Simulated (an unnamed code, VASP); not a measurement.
# TiO2 (Anatase): VASP beside the unnamed code

Aim: how closely do two programs agree when they are given the same cell, functional and k mesh? Of the first pair: The structure shown is the end of the unnamed-code relaxation below.

Method: plane waves, with VASP 6.6.1 beside it; LDA, in the unnamed code.

### 1. Set-up

The structure is tetragonal, space group I4_1/amd (No. 141). Conventional cell: a = 3.778 Å, b = 3.778 Å, c = 9.825 Å, α = 90.00°, β = 90.00°, γ = 90.00°. O has 3 Ti at 1.94 to 2.00 Å nearest. Nearest to Ti lie 6 O at 1.94 to 2.00 Å. Farther neighbours and most contacts between anions are not listed.

Coordinates:

```cif
data_structure
_symmetry_space_group_name_H-M 'P 1'
_symmetry_Int_Tables_number 1
_cell_length_a 5.5919
_cell_length_b 5.5919
_cell_length_c 5.5919
_cell_angle_alpha 140.514
_cell_angle_beta 140.514
_cell_angle_gamma 57.074
_cell_volume 70.11
loop_
_atom_site_label
_atom_site_type_symbol
_atom_site_fract_x
_atom_site_fract_y
_atom_site_fract_z
_atom_site_occupancy
O1 O 0.20355 0.20355 0.00000 1
O2 O 0.95355 0.45355 0.50000 1
O3 O 0.54645 0.04645 0.50000 1
O4 O 0.79645 0.79645 0.00000 1
Ti5 Ti 0.00000 0.00000 0.00000 1
Ti6 Ti 0.75000 0.25000 0.50000 1
```

### 2. The unnamed code: relaxation, LDA

The unnamed code runs on its PAW soft_1 files.

This run makes the geometry at which the two programs are then compared.

input.yaml

```yaml
crystal:
  lattice:
    - [-1.8937486465, 1.8937486465, 4.8876912054]
    - [1.8937486465, -1.8937486465, 4.8876912054]
    - [1.8937486465, 1.8937486465, -4.8876912054]
  atoms:
    - { symbol: O, position: [0.2048026296, 0.2048026296, 0.0] }
    - { symbol: O, position: [0.9548026296, 0.4548026296, 0.5] }
    - { symbol: O, position: [0.5451973704, 0.0451973704, 0.5] }
    - { symbol: O, position: [0.7951973704, 0.7951973704, 0.0] }
    - { symbol: Ti, position: [0.0, 0.0, 0.0] }
    - { symbol: Ti, position: [0.75, 0.25, 0.5] }
kpoints:
  mp_grid: { grid: [12, 12, 12] }
hamiltonian:
  xc: lda
  pseudopotentials: { kind: paw, paw: { folder: soft_1 }, xc_functional: pbe }
scf:
  occupations: { method: fixed }
output:
  forces: true
  stress: true
  eigenvalues: true
relax:
  adjacent_minimum: "off"
  f_tol: 0.001
  max_steps: 60
  cell: { stress_tol: 0.01, fix: [volume] }
```

On the command line:

```
> dft run input.yaml --threads 4 --pin off --max-ram 16384MiB --backend cpu --events-out ev --progress --plain --runs-dir out
```

Numbers of over 12 decimals in the logs are rounded to 6 here.

The program printed:

```text
basis.fft_grid_basis auto: the FFT boxes are laid along the combinations [[1, 0, 1], [0, 1, 1], [0, 0, 1]] of the cell's own vectors, 3.787, 3.787 and 5.573 Å long. The dense box has 27×27×40 points. Along the cell's own vectors, as sized, it would have 40×40×40, 2.19 times as many. Of the 16 symmetry operations that the crystal satisfies within crystal.symmetry.tolerance (time reversal apart; of a slab, those that k [...]
Engine: dft, x86_64-unknown-linux-gnu
Pseudopotentials: kind: paw
Pseudopotential: O, paw, valence charge 6, recommended cutoff 420 eV (normal), soft_1/O.paw
Pseudopotential: Ti, paw, valence charge 12, recommended cutoff 420 eV (normal), soft_1/Ti.paw
Functional definition: SPW92
  exchange = slater_x
  correlation = pw_c
Crystal: 6 atoms, lattice volume = 70.115 Å³
Basis set: ecut = 420 eV, 1365 PW (Γ), FFT grids on a1+a3, a2+a3, a3
Bands: 30, of which v1, the nominal top of the filled ones, is band 24 counted from 1 (23 counted from 0)
Symmetry: 16 space group operations
Space group: I41/amd (ITA 141), of the structure as read, at distance tolerance 4.1e-5 Å
k-points: 163 of 1728
Non-local potential: O, projectors of the file, l = 0: 2, l = 1: 2, l = 2: 1
Non-local potential: Ti, projectors of the file, l = 0: 3, l = 1: 2, l = 2: 3, l = 3: 1
PAW form: soft (Blöchl's): semilocal exchange-correlation on the pseudo side does not see the compensation charge
PAW frozen core: O, regenerated for the run's functional, and the local potential with it (the file was generated under x = pbe(κ = 0.804, μ = 0.219515), c = pbe(β = 0.066725))
PAW frozen core: Ti, regenerated for the run's functional, and the local potential with it (the file was generated under x = pbe(κ = 0.804, μ = 0.219515), c = pbe(β = 0.066725))
PAW one-centre angular grid: O, 110 points (default); XC on 64 Gauss nodes
PAW one-centre angular grid: Ti, 590 points (default); XC on 64 Gauss nodes
Initial density: superposition of atomic densities (chi_scale 0.1, normalization cell, long waves kept (reshape's long-wave potential 0.00 eV rms))
Initial wavefunctions: pseudopotential atomic-orbital guess
Functional: x = slater, c = lda
SCF iter   1: F=—  HF=-7130.786998 eV  |F-HF|=—  |Δ(HF+E_count)|=         —  Δρ=5.06e-2  dr2=1.96e0  ethr=3.10e-3  ⟨swp⟩=3.5  Hψ=15759  notcnv=0  defer=307
preconditioner: auto → Resta (q_TF=auto, 2.561 Å⁻¹)  ε∞=7.9  [insulator: Δε(μ)=2.157 eV  Ē_g=9.518 eV  n_scr=22 (ndim 8)  ℏωp=25.1 eV  f_vac=0.000  ε∞_Penn≈7.9]
SCF iter   2: F=—  HF=-7130.551560 eV  |F-HF|=—  |Δ(HF+E_count)|=   2.35e-1  Δρ=3.12e-2  dr2=7.23e-1  ethr=3.10e-3  ⟨swp⟩=3.0  Hψ=9311  notcnv=0  defer=360
SCF iter   3: F=—  HF=-7130.448310 eV  |F-HF|=—  |Δ(HF+E_count)|=   1.03e-1  Δρ=2.42e-2  dr2=4.68e-1  ethr=1.51e-3  ⟨swp⟩=2.0  Hψ=7210  notcnv=0  defer=328
SCF iter   4: F=—  HF=-7130.348398 eV  |F-HF|=—  |Δ(HF+E_count)|=   9.99e-2  Δρ=5.03e-3  dr2=1.85e-2  ethr=9.75e-4  ⟨swp⟩=2.6  Hψ=8851  notcnv=0  defer=305
SCF iter   5: F=—  HF=-7130.350969 eV  |F-HF|=—  |Δ(HF+E_count)|=   2.57e-3  Δρ=1.71e-3  dr2=2.54e-3  ethr=3.84e-5  ⟨swp⟩=1.1  Hψ=4725  notcnv=0  defer=317
SCF iter   6: F=—  HF=-7130.351367 eV  |F-HF|=—  |Δ(HF+E_count)|=   3.97e-4  Δρ=3.13e-4  dr2=4.35e-5  ethr=5.29e-6  ⟨swp⟩=2.0  Hψ=6867  notcnv=0  defer=652
SCF iter   7: F=—  HF=-7130.351386 eV  |F-HF|=—  |Δ(HF+E_count)|=   1.99e-5  Δρ=4.55e-5  dr2=1.38e-6  ethr=9.05e-8  ⟨swp⟩=2.1  Hψ=6718  notcnv=0  defer=271
SCF iter   8: F=—  HF=-7130.351387 eV  |F-HF|=—  |Δ(HF+E_count)|=   4.77e-7  Δρ=1.16e-5  dr2=1.10e-7  ethr=2.88e-9  ⟨swp⟩=2.5  Hψ=8405  notcnv=0  defer=271
SCF iter   9: F=-7130.351387 eV  HF=-7130.351387 eV  |F-HF|=9.16e-10  |Δ(HF+E_count)|=   3.53e-9  Δρ=2.90e-6  dr2=5.52e-9  ethr=2.08e-10  ⟨swp⟩=9.6  Hψ=19807  notcnv=0
SCF 1 converged in 9 iterations: F = -7130.351387 eV  dr2 = 5.52e-9
  greatest PAW one-centre occupation: 0.998 electrons in one spin orbital (limit 2), on the Ti atom at site 5 (counted from 0), in its partial waves of l = 0
relax step   1: F+E_penalty+E_count = -7130.35138693 eV  Δ(F+E_penalty+E_count) = +0.000e0 eV  max|allowed force component| = 9.927e-2 eV/Å  Δτ_max = 0.0000 Å  P = -10.932 GPa  Ω = 70.115 Å³  fix = [volume]  reactions: volume -10.932 GPa  (9 SCF iters, dr2 threshold 1.00e-7 eV, accepted)
[...]
relax step   6: F+E_penalty+E_count = -7130.35361542 eV  Δ(F+E_penalty+E_count) = -1.306e-4 eV  max|allowed force component| = 1.602e-4 eV/Å  Δτ_max = 0.0000 Å  P = -10.441 GPa  Ω = 70.115 Å³  fix = [volume]  reactions: volume -10.441 GPa  stress off target by 4.88e-2 GPa on what of the cell is left free  SCF on the basis re-selected at this cell (its energy is not comparable with the rows above)  (6 SCF iters)
[...]
relax step   7: F+E_penalty+E_count = -7130.35361783 eV  Δ(F+E_penalty+E_count) = -2.405e-6 eV  max|allowed force component| = 3.052e-5 eV/Å  Δτ_max = 0.0005 Å  P = -10.425 GPa  Ω = 70.115 Å³  energy of the carried Pulay correction = -4.824e-6 eV  fix = [volume]  reactions: volume -10.425 GPa  (5 SCF iters, dr2 threshold 5.96e-9 eV, accepted)
[...]
relax step   8: F+E_penalty+E_count = -7130.35362759 eV  Δ(F+E_penalty+E_count) = -9.769e-6 eV  max|allowed force component| = 6.146e-5 eV/Å  Δτ_max = 0.0000 Å  P = -10.425 GPa  Ω = 70.115 Å³  fix = [volume]  reactions: volume -10.425 GPa  stress off target by 3.83e-3 GPa on what of the cell is left free  SCF on the basis re-selected at this cell (its energy is not comparable with the rows above)  (6 SCF iters)
basis re-selected at this cell: Δ(F+E_penalty+E_count) = -9.769e-6 eV, ΔP = +0.000 GPa vs the last step (what re-selecting the basis moved, of the pressure what is left beyond the Pulay correction that the steps carried, after the strain that the cell walked since its last selection, with what the two solves' SCF thresholds leave and, on support functions, any second-order correction that the steps lacked; it is no m [...]
SCF converged after 6 iterations
Free energy (F): -7130.353628 eV
Harris-Foulkes:  -7130.353628 eV  (|F-HF|=1.82e-12)
Internal energy: -7130.353628 eV  (E = F + TS)
E sigma→0 (E₀):  -7130.353628 eV
Fermi energy:    6.456271 eV
--- Per-component energies (eV) ---
  E_band       = -485.404657
  E_kinetic    = 1223.582818
  E_local      = -3746.250544  (includes V_loc(G=0)·N_el)
  E_nonlocal   = 339.046204
  E_hartree    = 1433.991148
  E_xc         = -511.604886
  E_vxc        = -651.815248  (∫ρ·V_xc dr)
  E_paw        = -2588.670677  (= ΣΔE_a)
  E_vpaw       = -517.953153  (= ΣTr[D̂ρ^β])
  E_aug_tail   = 0.003022  (compensation charges beyond the density's cutoff)
  E_ewald      = -3281.490302
  E_core_change = 1.039587  (= ΣΔE_core)
  E_smearing   = -0.000000  (= −TS)
  E_closure    = -0.000000  (closes the sum)
  Σ components = -7130.353628   (vs F -7130.353628, Δ=0.00e0)
--- Forces (eV/Å), atoms counted from 1 ---
  atom   1  O      0.00000000     0.00000000     0.00006146
  atom   2  O     -0.00000000    -0.00000000     0.00006146
  atom   3  O     -0.00000000     0.00000000    -0.00006146
  atom   4  O      0.00000000     0.00000000    -0.00006146
  atom   5  Ti     0.00000000     0.00000000    -0.00000000
  atom   6  Ti    -0.00000000     0.00000000     0.00000000
  max |Σ_I F_I| component: 2.17e-18 eV/Å
--- Stress (GPa, compression-positive) ---
      -10.427328      -0.000000       0.000000
       -0.000000     -10.427328       0.000000
        0.000000      -0.000000     -10.421589
  P = ⅓ Tr σ = -10.4254 GPa (-104.254 kbar)
--- Band table (eV; the first three rows and the last of 163) ---
  k-point 0: bands = [... 20 lower, 5.6783, 5.6854, 6.1039, 6.1039, 8.5968, 9.2489, 10.5863, 10.5863, ... 2 higher]
  k-point 1: bands = [... 20 lower, 5.5497, 5.7260, 5.7605, 6.1894, 8.9047, 9.2981, 10.2709, 10.3864, ... 2 higher]
  k-point 2: bands = [... 20 lower, 5.1655, 5.2583, 5.8510, 6.3222, 9.3414, 9.5278, 9.7878, 10.1791, ... 2 higher]
  k-point 162: bands = [... 20 lower, 5.2869, 5.2869, 6.4265, 6.4265, 8.9122, 8.9122, 10.2374, 10.2374, ... 2 higher]
--- Relaxed structure (6 steps of the walk, 6 accepted, 2 SCFs on fresh bases) ---
  F+E_penalty+E_count = -7130.35362759 eV   max|allowed force component| = 6.146e-5 eV/Å   (the final SCF, on the basis selected at the relaxed cell)
  cell:  # Å, volume = 70.1146 Å³
    - [-1.888960, 1.888960, 4.912505]
    - [1.888960, -1.888960, 4.912505]
    - [1.888960, 1.888960, -4.912505]
  atoms:
    - { symbol: O, position: [0.203551, 0.203551, 0] }
    - { symbol: O, position: [0.953551, 0.453551, 0.500000] }
    - { symbol: O, position: [0.546449, 0.046449, 0.500000] }
    - { symbol: O, position: [0.796449, 0.796449, 0] }
    - { symbol: Ti, position: [0, 0, 0] }
    - { symbol: Ti, position: [0.75, 0.250000, 0.500000] }
```

It took 26 s on 4 threads of Intel Xeon Platinum 8375C at 2.90GHz (Ice Lake), shared host; peak memory 0.65 GiB.

### 3. VASP: single point, LDA, cell relaxed in part, pair 1

The same cell, functional (in two slightly different forms) and mesh now go to VASP, with its own data sets.

Lines of VASP's logs that name or quote its potential files are left out.

INCAR

```
SYSTEM = TiO2
PREC = Accurate
ENCUT = 600
EDIFF = 1E-06
NELM = 120
ISMEAR = 0
SIGMA = 0.01
LREAL = .FALSE.
ALGO = Normal
GGA = PW92
NBANDS = 30
LASPH = .TRUE.
LORBIT = 11
LWAVE = .FALSE.
LCHARG = .FALSE.
ISIF = 2
GGA_COMPAT = .FALSE.
EFERMI = MIDGAP
KPAR = 2
```

POSCAR

```
TiO2
1.0
   -1.8889597718      1.8889597718      4.9125050857
    1.8889597718     -1.8889597718      4.9125050857
    1.8889597718      1.8889597718     -4.9125050857
O Ti
4 2
Direct
    0.2035512209      0.2035512209      0.0000000000
    0.9535512209      0.4535512209      0.5000000000
    0.5464487791      0.0464487791      0.5000000000
    0.7964487791      0.7964487791      0.0000000000
    0.0000000000      0.0000000000      0.0000000000
    0.7500000000      0.2500000000      0.5000000000
```

KPOINTS

```
Automatic mesh
0
Gamma
12 12 12
0 0 0
```

PAW data sets: O and Ti_sv (LDA family, release 64).

On the command line:

```
> mpirun -np 2 vasp_std
```

The program printed:

```text
[banner, memory and clock lines left out]
running    2 mpi-ranks, on    1 nodes
 distrk:  each k-point on    1 cores,    2 groups
 distr:  one band on    1 cores,    1 groups

 POSCAR found type information on POSCAR O Ti
 POSCAR found :  2 types and       6 ions
|                                                                             |
|               ----> ADVICE to this user running VASP <----                  |
|                                                                             |
|     You enforced a specific xc type in the INCAR file but a different       |
|     [... a line on the potential file left out ...]
|     I HOPE YOU KNOW WHAT YOU ARE DOING!                                     |
|                                                                             |

 LDA part: xc-table for (Slater(with rela. corr.)+PW92), standard interpolation
 POSCAR, INCAR and KPOINTS ok, starting setup
 FFT: planning ... GRIDC
 FFT: planning ... GRID_SOFT
 FFT: planning ... GRID
 WAVECAR not read
 entering main loop
       N       E                     dE             d eps       ncg     rms          rms(c)
DAV:   1     0.698917848529E+03    0.69892E+03   -0.26734E+04  9780   0.203E+03
DAV:   2     0.448482171660E+02   -0.65407E+03   -0.62354E+03 10470   0.572E+02
DAV:   3    -0.703867618332E+02   -0.11523E+03   -0.11310E+03 14392   0.212E+02
DAV:   4    -0.756466765636E+02   -0.52599E+01   -0.52528E+01 14182   0.469E+01
DAV:   5    -0.758610034871E+02   -0.21433E+00   -0.21426E+00 13488   0.763E+00    0.310E+01
DAV:   6    -0.596075074631E+02    0.16253E+02   -0.10705E+02 13044   0.963E+01    0.122E+01
DAV:   7    -0.590708961240E+02    0.53661E+00   -0.17676E+01 12888   0.341E+01    0.826E+00
DAV:   8    -0.588267958257E+02    0.24410E+00   -0.29146E+00 12032   0.170E+01    0.319E+00
DAV:   9    -0.587529969215E+02    0.73799E-01   -0.60265E-01 14060   0.677E+00    0.108E+00
DAV:  10    -0.587571641713E+02   -0.41672E-02   -0.85217E-02 11426   0.252E+00    0.450E-01
DAV:  11    -0.587536726829E+02    0.34915E-02   -0.24990E-02 11146   0.978E-01    0.112E-01
DAV:  12    -0.587536408966E+02    0.31786E-04   -0.18474E-03 10622   0.401E-01    0.695E-02
DAV:  13    -0.587536096736E+02    0.31223E-04   -0.19335E-04 12374   0.147E-01    0.185E-02
DAV:  14    -0.587536113069E+02   -0.16333E-05   -0.39473E-05 13518   0.548E-02    0.127E-02
DAV:  15    -0.587536097783E+02    0.15286E-05   -0.12544E-05 12814   0.335E-02    0.331E-03
DAV:  16    -0.587536097581E+02    0.20171E-07   -0.47869E-07  5400   0.798E-03
   1 F= -.58753610E+02 E0= -.58753610E+02  d E =0.000000E+00
```

Parts of OUTCAR (step 3):

```text
ion  position               nearest neighbor table
   1  0.204  0.204  0.000-   6 1.94   6 1.94   5 2.00
   2  0.954  0.454  0.500-   5 1.94   5 1.94   6 2.00
   3  0.546  0.046  0.500-   5 1.94   5 1.94   6 2.00
   4  0.796  0.796  0.000-   6 1.94   6 1.94   5 2.00
   5  0.000  0.000  0.000-   3 1.94   2 1.94   3 1.94   2 1.94   1 2.00   4 2.00
   6  0.750  0.250  0.500-   4 1.94   1 1.94   4 1.94   1 1.94   2 2.00   3 2.00

  LATTYP: Found a body centered tetragonal cell.
 ALAT       =     3.7779195436
 C/A-ratio  =     2.6006403943

 Subroutine GETGRP returns: Found 16 space group operations
 (whereof  8 operations were pure point group operations)

The static configuration has the point symmetry D_2d.
 The point group associated with its full space group is D_4h.

 Found    163 irreducible k-points:

   k-points           NKPTS =    163   k-points in BZ     NKDIM =    163   number of bands    NBANDS=     30

   dimension x,y,z NGX =    48 NGY =   48 NGZ =   48
   dimension x,y,z NGXF=    96 NGYF=   96 NGZF=   96

   ENCUT  =  600.0 eV  44.10 Ry    6.64 a.u.  11.17 11.17 11.17*2*pi/ulx,y,z

   NELECT =      48.0000    total number of electrons

 k-points in reciprocal lattice and weights: Automatic mesh
   0.00000000  0.00000000  0.00000000       0.001
   0.08333333 -0.00000000  0.00000000       0.005
   0.16666667  0.00000000 -0.00000000       0.005
   0.25000000  0.00000000  0.00000000       0.005
   0.33333333 -0.00000000  0.00000000       0.005
   0.41666667  0.00000000 -0.00000000       0.005
   0.50000000  0.00000000  0.00000000       0.002
   0.08333333  0.08333333  0.00000000       0.005
   0.16666667  0.08333333 -0.00000000       0.009
[...]
-0.41666667 -0.41666667  0.41666667       0.001
   0.50000000  0.50000000  0.50000000       0.001

 average (electrostatic) potential at core
       1 -71.7354       2 -71.7354       3 -71.7354       4 -71.7354       5 -77.6127
       6 -77.6127

 E-fermi :   3.8296

 k-point     1 :       0.0000    0.0000    0.0000
  band No.  band energies     occupation
    ...
     20       1.9878      2.00000
     21       1.9878      2.00000
     22       1.9928      2.00000
     23       2.4157      2.00000
     24       2.4157      2.00000
     25       4.8869      0.00000
     26       5.5397      0.00000
     27       6.8803      0.00000
     28       6.8803      0.00000
     29       6.8935      0.00000
    ...

 k-point     2 :       0.0833   -0.0000    0.0000
  band No.  band energies     occupation
    ...
     20       1.8322      2.00000
     21       1.9704      2.00000
     22       2.0065      2.00000
     23       2.2879      2.00000
     24       2.4260      2.00000
     25       5.0553      0.00000
     26       5.5678      0.00000
     27       6.6423      0.00000
     28       6.7293      0.00000
     29       6.8435      0.00000
    ...

 k-point     3 :       0.1667    0.0000   -0.0000
  band No.  band energies     occupation
    ...
     20       1.4513      2.00000
     21       1.8441      2.00000
     22       2.0326      2.00000
     23       2.0808      2.00000
     24       2.4258      2.00000
     25       5.4356      0.00000
     26       5.6622      0.00000
     27       6.2831      0.00000
     28       6.4689      0.00000
     29       6.7940      0.00000
    ...

  Total       -4.3128062     -4.3128062     -4.3030972      0.0000000      0.0000000      0.0000000
  in kB      -98.5512430    -98.5512430    -98.3293825      0.0000000      0.0000000      0.0000000
  external PRESSURE =     -98.4772895 kB  Pullay stress =       0.0000000 kB

  energy-cutoff  :      600.00
  volume of cell :       70.11
      direct lattice vectors                 reciprocal lattice vectors
    -1.888959772  1.888959772  4.912505086     0.000000000  0.264695949  0.101781065
     1.888959772 -1.888959772  4.912505086     0.264695949  0.000000000  0.101781065
     1.888959772  1.888959772 -4.912505086     0.264695949  0.264695949  0.000000000

 POSITION                                       TOTAL-FORCE (eV/Angst)
 -----------------------------------------------------------------------------------
      0.00000      0.00000      1.99989         0.000000     -0.000000      0.018828
      0.00000      1.88896      4.45615        -0.000000      0.000000      0.018828
     -0.00000      1.88896      0.45636        -0.000000      0.000000     -0.018828
      0.00000      0.00000      7.82512         0.000000     -0.000000     -0.018828
      0.00000      0.00000      0.00000         0.000000      0.000000      0.000000
     -0.00000      1.88896      2.45625         0.000000      0.000000      0.000000
 -----------------------------------------------------------------------------------
    total drift:                               -0.000000     -0.000000      0.000000

  FREE ENERGIE OF THE ION-ELECTRON SYSTEM (eV)
  ---------------------------------------------------
  free  energy   TOTEN  =       -58.7536097581 eV

  energy  without entropy=      -58.7536097581  energy(sigma->0) =      -58.75360976

 total charge
# of ion       s       p       d       tot
------------------------------------------
    1        1.556   3.476   0.000   5.032
    2        1.556   3.476   0.000   5.032
    3        1.556   3.476   0.000   5.032
    4        1.556   3.476   0.000   5.032
    5        2.224   6.290   1.755  10.268
    6        2.224   6.290   1.755  10.268
--------------------------------------------------
tot         10.673  26.483   3.509  40.665

[... 3 further parts left out ...]
```

This run has no spin polarisation, so a moment on Ti, if there is one, isn't seen.

### 4. Differences

Known differences besides the potentials themselves: fixed occupations in the unnamed code, narrow Gaussian smearing in VASP; the cutoff is 420 eV in the unnamed code and 600 eV in VASP; VASP's log shows a relativistic correction to its local exchange, the unnamed code's none; the unnamed code's pressure holds a Pulay correction, VASP's none. Total energies have different zeros and are not compared.

Compared:

| quantity | unnamed code | VASP | difference |
| --- | --- | --- | --- |
| pressure (GPa) | -10.43 | -9.85 | -0.58 |
| gap on the k mesh (eV) | 2.141 | 2.115 | +0.026 |

The largest component of a force difference here is 19 meV/Å. A gap on the mesh is an upper bound, since the band edges may lie between its points.

(Part 1 of 2 ends here.)

[Lines on the potential files, build, host, timing and source positions are cut from VASP's logs without a mark.]

[Logs are printed without paths, hosts, clocks, repeated set-up lines and the standing remarks that a program may print on its own settings, such as how far it seeks lower states.]

[Hosts, paths, dates, database ids (printed as entryN), source tags and the programs' standing remarks are cut or masked in the printed files.]

[VASP runs that did not converge can be left out without a line of their own.]
